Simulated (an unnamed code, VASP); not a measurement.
# SnO in two plane-wave programs, part 2 of 2

Wanted: the spread between two codes on one cell, functional and k mesh. Of the first pair: The cell is taken from a series of runs on this material, whose earlier steps may have relaxed, scaled, displaced or heated it; both programs get it as it stands.

VASP 6.6.1 and the unnamed code.

So far: The starting structure; VASP: relaxation of cell and atoms, LDA, pair 1; the unnamed code: relaxation of cell and atoms, LDA, pair 1; Comparison.

## (5) the unnamed code: relaxation of cell and atoms, LDA, pair 2

Level of this step: the unnamed code beside VASP: Kohn-Sham DFT, plane waves, LDA (unnamed code).

The relaxed volume is the usual yardstick between codes: in a stiff, nearly cubic crystal its relative difference is about their pressure difference at one cell divided by the bulk modulus. Its start cell is another than that of the pair before, and may be another structure of the material.

The two relaxations start from unlike cells of this crystal, so only their ends are compared.

Input file input.yaml:

```yaml
crystal:
  lattice:
    - [3.355005, 0.0, 0.0]
    - [0.0, 5.674104, 0.0]
    - [0.0, 0.0, 4.22197]
  atoms:
    - { symbol: Sn, position: [0.0, 0.231909, 0.513144] }
    - { symbol: Sn, position: [0.5, 0.768091, 0.013144] }
    - { symbol: O, position: [0.0, 0.89125, 0.736857] }
    - { symbol: O, position: [0.5, 0.10875, 0.236857] }
kpoints:
  mp_grid: { grid: [6, 4, 6] }
hamiltonian:
  xc: lda
scf:
  occupations: { method: gaussian, width: 0.1 }
output:
  forces: true
  stress: true
  eigenvalues: true
relax:
  adjacent_minimum: "off"
  f_tol: 0.05
  max_steps: 80
  cell: { stress_tol: 0.5 }
```

Run with:

```console
> dft run input.yaml --threads 4 --pin off --max-ram 9216MiB --backend cpu --events-out ev --progress --plain --runs-dir out
```

Numbers of over 12 decimals in the logs are rounded to 6 here.

The log of the run:

```text
[...]
Crystal: 4 atoms, lattice volume = 80.372 Å³
Basis set: ecut = 420 eV, 1551 PW (Γ)
Bands: 24, of which v1, the nominal top of the filled ones, is band 20 counted from 1 (19 counted from 0)
Symmetry: 4 space group operations
[...]
k-points: 48 of 144 (time reversal used)
[...]
--- Relaxed structure (8 steps of the walk, 8 accepted, 2 SCFs on fresh bases) ---
[...]
cell:  # Å, volume = 69.6875 Å³
    - [3.286322, 0.0, 0.0]
    - [0.0, 5.662057, 0.0]
    - [0.0, 0.0, 3.745162]
  atoms:
    - { symbol: Sn, position: [0, 0.236087, 0.532610] }
    - { symbol: Sn, position: [0.5, 0.763913, 0.032610] }
    - { symbol: O, position: [0, 0.883304, 0.717391] }
    - { symbol: O, position: [0.5, 0.116696, 0.217391] }
[key lines of the parts left out:]
SCF converged after 6 iterations
Free energy (F): -12869.403188 eV
Fermi energy:    9.587621 eV
P = ⅓ Tr σ = -0.0446 GPa (-0.446 kbar)
```

It took 6.7 s on 4 threads of AMD EPYC 9R45 (Zen 5), shared host; peak memory 0.6 GiB.

## (6) VASP: relaxation of cell and atoms, LDA, pair 2

Its own start cell and the same functional (in two slightly different forms), mesh and smearing now go to VASP, with its own data sets.

Input file INCAR:

```
SYSTEM = SnO
PREC = Accurate
ENCUT = 600
EDIFF = 1E-07
NELM = 120
ISMEAR = 0
SIGMA = 0.1
LREAL = .FALSE.
ALGO = Normal
GGA = CA
NBANDS = 26
LORBIT = 11
LWAVE = .FALSE.
LCHARG = .FALSE.
ISIF = 3
IBRION = 2
NSW = 80
EDIFFG = -0.005
LASPH = .TRUE.
GGA_COMPAT = .FALSE.
NELMIN = 4
EFERMI = MIDGAP
KPAR = 2
```

Input file POSCAR:

```
SnO
1.0
    3.2882127307      0.0000000000      0.0000000000
    0.0000000000      5.6662353174      0.0000000000
    0.0000000000      0.0000000000      3.7008421871
Sn O
2 2
Direct
    0.0000000000      0.2373527031      0.5361396159
    0.4999998510      0.7626472969      0.0361396159
    0.0000000000      0.8813095237      0.7138614500
    0.4999998510      0.1186904763      0.2138614500
```

Input file KPOINTS:

```
Automatic mesh
0
Gamma
6 4 6
0 0 0
```

The projector-augmented-wave data sets are Sn_d and O (LDA family, release 64).

Run with:

```console
> mpirun -np 2 vasp_std
```

The log of the run:

```text
[... set-up lines as in an earlier step ...]
 entering main loop
       N       E                     dE             d eps       ncg     rms          rms(c)
DAV:   1     0.442162064136E+03    0.44216E+03   -0.22529E+04  2546   0.260E+03
DAV:   2     0.410858516234E+02   -0.40108E+03   -0.39063E+03  2586   0.580E+02
DAV:   3    -0.257743474940E+02   -0.66860E+02   -0.65695E+02  2994   0.204E+02
DAV:   4    -0.288964035555E+02   -0.31221E+01   -0.31077E+01  2894   0.466E+01
[...]
DAV:  14    -0.253090075049E+02   -0.96537E-07   -0.17478E-06  2860   0.107E-02    0.314E-03
DAV:  15    -0.253090074010E+02    0.10389E-06   -0.92684E-07  2898   0.914E-03    0.154E-03
DAV:  16    -0.253090073894E+02    0.11582E-07   -0.10735E-07  1274   0.353E-03
   1 F= -.25309007E+02 E0= -.25309007E+02  d E =-.253090E+02
[... from here on, the cycles between the ionic steps are left out ...]
   2 F= -.25309024E+02 E0= -.25309024E+02  d E =-.166116E-04
   3 F= -.25309034E+02 E0= -.25309034E+02  d E =-.270099E-04
   4 F= -.25309040E+02 E0= -.25309040E+02  d E =-.541431E-05
   5 F= -.25309054E+02 E0= -.25309054E+02  d E =-.192353E-04
   6 F= -.25309070E+02 E0= -.25309070E+02  d E =-.358715E-04
   7 F= -.25309059E+02 E0= -.25309059E+02  d E =-.248948E-04
   8 F= -.25309073E+02 E0= -.25309073E+02  d E =-.387517E-04
   9 F= -.25309073E+02 E0= -.25309073E+02  d E =-.387472E-04
  10 F= -.25309079E+02 E0= -.25309079E+02  d E =-.610611E-05
  11 F= -.25309088E+02 E0= -.25309088E+02  d E =-.148856E-04
  12 F= -.25309088E+02 E0= -.25309088E+02  d E =-.149582E-04
  13 F= -.25309093E+02 E0= -.25309093E+02  d E =-.533300E-05
  14 F= -.25309096E+02 E0= -.25309096E+02  d E =-.788373E-05
  15 F= -.25309102E+02 E0= -.25309102E+02  d E =-.589345E-05
  16 F= -.25309113E+02 E0= -.25309113E+02  d E =-.171105E-04
[...]
reached required accuracy - stopping structural energy minimisation
```

Parts of OUTCAR (step 6):

```text
  Total        0.0012965     -0.0001070     -0.0102590      0.0000000      0.0000000      0.0000000
  in kB        0.0301685     -0.0024888     -0.2387142      0.0000000      0.0000000      0.0000000
  external PRESSURE =      -0.0703448 kB  Pullay stress =       0.0000000 kB

 POSITION                                       TOTAL-FORCE (eV/Angst)
 -----------------------------------------------------------------------------------
      0.00000      1.34634      1.97881         0.000000     -0.002492      0.001076
      1.64577      4.32751      0.13537         0.000000      0.002492      0.001076
      0.00000      5.00036      2.62979         0.000000     -0.002957     -0.001076
      1.64577      0.67350      0.78635         0.000000      0.002957     -0.001076
 -----------------------------------------------------------------------------------
    total drift:                                0.000760     -0.000300      0.000554

  FREE ENERGIE OF THE ION-ELECTRON SYSTEM (eV)
  ---------------------------------------------------
  free  energy   TOTEN  =       -25.3091130990 eV

  energy  without entropy=      -25.3091130990  energy(sigma->0) =      -25.30911310

[... 1 part as in an earlier step ...]

[... 3 further parts left out ...]
[key lines of the parts left out:]
E-fermi :   6.9618
```

## (7) Comparison

Compared:

```tsv
quantity	unnamed code	VASP	difference
volume (Å³)	69.69	68.86	+1.21 %
edge a after relaxation, in the typed setting (Å)	3.286	3.292	-0.16 %
edge b after relaxation, in the typed setting (Å)	5.662	5.674	-0.21 %
edge c after relaxation, in the typed setting (Å)	3.745	3.687	+1.58 %
```

## (8) the unnamed code: zone-centre phonons, LDA

Second derivatives magnify differences that forces hide, and they need a tight electronic threshold.

The cell is taken from a series of runs on this material, whose earlier steps may have relaxed, scaled, displaced or heated it; both programs get it as it stands.

Input file input.yaml:

```yaml
crystal:
  lattice:
    - [3.2919242943, 0.0, 0.0]
    - [0.0, 5.6766446551, 0.0]
    - [0.0, 0.0, 3.7094318409]
  atoms:
    - { symbol: Sn, position: [0.0, 0.2359067058, 0.5345208983] }
    - { symbol: Sn, position: [0.5, 0.7640932942, 0.0345208983] }
    - { symbol: O, position: [0.0, 0.88213445, 0.7154801017] }
    - { symbol: O, position: [0.5, 0.11786555, 0.2154801017] }
kpoints:
  mp_grid: { grid: [8, 4, 6] }
hamiltonian:
  xc: lda
scf:
  occupations: { method: fixed }
output:
  eigenvalues: true
phonons:
  method: dfpt
  dielectric: true
  rigid_motions: translations
```

Run with:

```console
> dft run input.yaml --threads 4 --pin off --max-ram 9216MiB --backend cpu --events-out ev --progress --plain --runs-dir out
```

The log of the run:

```text
[...]
Crystal: 4 atoms, lattice volume = 69.318 Å³
Basis set: ecut = 420 eV, 1377 PW (Γ), exchange–correlation on 48×80×60 points (8 copies of the dense FFT grid, shifted against one another)
Bands: 24, of which v1, the nominal top of the filled ones, is band 20 counted from 1 (19 counted from 0)
Symmetry: 4 space group operations
k-points: 100 of 192 (irreducible under 1 space group operation, time reversal used)
[...]
optical modes at Γ + LO–TO along q̂ = [1.0000, 0.0000, 0.0000]:
      ω (cm⁻¹)  modes    IR ((D/Å)²/amu)
[...]
optical modes at Γ + LO–TO along q̂ = [0.0000, 1.0000, 0.0000]:
      ω (cm⁻¹)  modes    IR ((D/Å)²/amu)
[...]
optical modes at Γ + LO–TO along q̂ = [0.0000, 0.0000, 1.0000]:
      ω (cm⁻¹)  modes    IR ((D/Å)²/amu)
[...]
332.32      1             6.0578
        420.57      1             0.0000
        479.79      1            26.5504
        557.04      1            20.8812
[key lines of the parts left out:]
SCF converged after 9 iterations
Free energy (F): -12869.403027 eV
Fermi energy:    8.970962 eV
```

Elapsed: 24 s, on 4 threads of AMD EPYC 9R45 (Zen 5), shared host; peak memory 1.2 GiB.

## (9) VASP: zone-centre phonons, LDA

The same cell, functional (in two slightly different forms) and mesh now go to VASP, with its own data sets.

Input file INCAR:

```
SYSTEM = SnO
PREC = Accurate
ENCUT = 600
EDIFF = 1E-08
NELM = 120
ISMEAR = 0
SIGMA = 0.01
LREAL = .FALSE.
ALGO = Normal
GGA = CA
NBANDS = 26
LORBIT = 11
LWAVE = .FALSE.
LCHARG = .FALSE.
ISIF = 2
IBRION = 8
LEPSILON = .TRUE.
LASPH = .TRUE.
GGA_COMPAT = .FALSE.
EFERMI = MIDGAP
KPAR = 2
```

Input file POSCAR:

```
SnO
1.0
    3.2919242943      0.0000000000      0.0000000000
    0.0000000000      5.6766446551      0.0000000000
    0.0000000000      0.0000000000      3.7094318409
Sn O
2 2
Direct
    0.0000000000      0.2359067058      0.5345208983
    0.5000000000      0.7640932942      0.0345208983
    0.0000000000      0.8821344500      0.7154801017
    0.5000000000      0.1178655500      0.2154801017
```

Input file KPOINTS:

```
Automatic mesh
0
Gamma
8 4 6
0 0 0
```

Run with:

```console
> mpirun -np 2 vasp_std
```

The log of the run:

```text
[... set-up lines as in an earlier step ...]
 entering main loop
       N       E                     dE             d eps       ncg     rms          rms(c)
DAV:   1     0.446020288715E+03    0.44602E+03   -0.22571E+04  3158   0.260E+03
DAV:   2     0.381764662922E+02   -0.40784E+03   -0.39624E+03  3312   0.585E+02
DAV:   3    -0.258149690104E+02   -0.63991E+02   -0.62888E+02  3612   0.202E+02
DAV:   4    -0.289065267650E+02   -0.30916E+01   -0.30756E+01  3722   0.468E+01
[...]
DAV:  14    -0.253081123073E+02   -0.90423E-07   -0.16398E-06  3666   0.107E-02    0.295E-03
DAV:  15    -0.253081122308E+02    0.76486E-07   -0.67061E-07  4412   0.777E-03    0.131E-03
DAV:  16    -0.253081122267E+02    0.40918E-08   -0.85439E-08  3848   0.253E-03
   1 F= -.25308112E+02 E0= -.25308112E+02  d E =0.000000E+00
 Linear response reoptimize wavefunctions to high precision
DAV:   1    -0.253081122258E+02    0.90768E-09   -0.46756E-09  2576   0.630E-04
DAV:   2    -0.253081122259E+02   -0.13551E-09   -0.72332E-10  1598   0.239E-04
[...]
RMM:  14    -0.370957453418E+00   -0.85404E-08    0.12092E-08  6805   0.236E-05    0.389E-07
 first order change of Fermi-energy   0.44362E+00
 force on displaced ion       3 direction 2 :   0.000 -10.476   3.853
 Born effective charge ion    3 direction 2 :   0.000  -3.084   1.160
 Linear response progress:
  Degree of freedom:   6/  6
       N       E                     dE             d eps       ncg     rms          rms(c)
RMM:   1    -0.369899911410E+00   -0.36990E+00    0.32169E-01  7267   0.337E+00
RMM:   2    -0.359726127731E+00    0.10174E-01   -0.82215E-03  5615   0.888E-01    0.139E-01
RMM:   3    -0.361139446809E+00   -0.14133E-02   -0.14559E-03  6343   0.265E-01    0.692E-02
RMM:   4    -0.362228080827E+00   -0.10886E-02   -0.46117E-04  6087   0.116E-01    0.251E-02
[...]
RMM:  11    -0.362483039571E+00   -0.18608E-07    0.17835E-07  7195   0.101E-04    0.117E-05
RMM:  12    -0.362483076657E+00   -0.37087E-07    0.34084E-08  6985   0.495E-05    0.232E-06
RMM:  13    -0.362483067553E+00    0.91046E-08   -0.11558E-08  7175   0.321E-05    0.938E-07
 first order change of Fermi-energy   0.69495E+00
 force on displaced ion       3 direction 3 :   0.000   3.866  -7.011
 Born effective charge ion    3 direction 3 :   0.000   0.779  -2.562
 Born effective charges drift removed
 Linear response finished
```

OUTCAR, selected parts (step 9):

```text
 POSITION                                       TOTAL-FORCE (eV/Angst)
 -----------------------------------------------------------------------------------
      0.00000      1.33916      1.98277         0.000000      0.108353      0.034080
      1.64596      4.33749      0.12805         0.000000     -0.108353      0.034080
      0.00000      5.00756      2.65402         0.000000      0.004333     -0.034080
      1.64596      0.66908      0.79931         0.000000     -0.004333     -0.034080
 -----------------------------------------------------------------------------------
    total drift:                                0.000000      0.000000      0.000176

 MACROSCOPIC STATIC DIELECTRIC TENSOR (including local field effects in DFT)
 ------------------------------------------------------
           9.121544     0.000000     0.000000
           0.000000     7.313342     0.000000
           0.000000     0.000000     7.281441
 ------------------------------------------------------

 MACROSCOPIC STATIC DIELECTRIC TENSOR IONIC CONTRIBUTION
 ------------------------------------------------------
           8.814212    -0.000000     0.000000
          -0.000000     5.129596     0.000000
           0.000000     0.000000     9.967671
 ------------------------------------------------------

[... 1 part as in an earlier step ...]
```

Energies printed during the response cycles are not total energies of the cell. The dielectric response converges more slowly with the mesh than energies do, so tensor and charges may still move on a finer one.

## (10) Side by side

What differs besides the data sets and the points named for the pairs above, as far as they apply: VASP's response is taken on the typed mesh, the unnamed code refines its own for the field response alone; VASP's log repeats an internal error in its field response. Total energies have different zeros and are not compared.

The two programs side by side:

```tsv
quantity	unnamed code	VASP	difference
ε∞ xx	8.79	9.12	-3.61 %
ε∞ yy	7.33	7.31	+0.18 %
ε∞ zz	7.16	7.28	-1.63 %
Born charge of Sn1 (mean of the diagonal) (e)	2.90	2.90	0.00
Born charge of O3 (mean of the diagonal) (e)	-2.90	-2.90	0.00
optical mode 1 (cm⁻¹)	100.2	100.6	-0.39 %
optical mode 2 (cm⁻¹)	123.5	124.6	-0.85 %
optical mode 3 (cm⁻¹)	164.3	163.4	+0.56 %
optical mode 4 (cm⁻¹)	248.2	248.8	-0.21 %
optical mode 5 (cm⁻¹)	322.5	328.0	-1.66 %
optical mode 6 (cm⁻¹)	332.3	335.2	-0.86 %
optical mode 7 (cm⁻¹)	420.6	425.6	-1.19 %
optical mode 8 (cm⁻¹)	479.8	485.0	-1.08 %
optical mode 9 (cm⁻¹)	479.9	485.5	-1.14 %
```

Modes are paired by rising frequency, not by their patterns, so a pair may set unlike modes beside each other; they are those without the splitting of longitudinal modes.

## (11) Summary of results

| Quantity | Value |
| --- | --- |
| difference in volume (relaxation of cell and atoms, LDA, pair 1) | 0.88 % |
| difference in edge c after relaxation, in the typed setting (relaxation of cell and atoms, LDA, pair 2) | 1.6 % |
| r.m.s. difference of the optical zone-centre modes, each program's sorted by frequency (zone-centre phonons, LDA) | 3.7 cm⁻¹ |
| difference in ε∞ xx (zone-centre phonons, LDA) | -3.6 % |

The difference in edge c after relaxation, in the typed setting is 1.6 % (relaxation of cell and atoms, LDA, pair 2), beyond the 1.2 % picked in this series as the mark of a large difference, as far as the stopping tolerances let one tell. What causes the difference of the relaxation of cell and atoms, LDA, pair 2 pair stays open here. Among the rows given in per cent, the largest difference of the zone-centre phonons, LDA pair is in ε∞ xx, -3.6 %. 1 further pair of this series is not shown here. How closely two codes agree says nothing of how well the functional describes the real material.

[Lines on the potential files, build, host, timing and source positions are cut from VASP's logs without a mark.]

[Logs are printed without paths, hosts, clocks, repeated set-up lines and the standing remarks that a program may print on its own settings, such as how far it seeks lower states.]

[Hosts, paths, dates, database ids (printed as entryN), source tags and the programs' standing remarks are cut or masked in the printed files.]

[VASP runs that did not converge can be left out without a line of their own.]
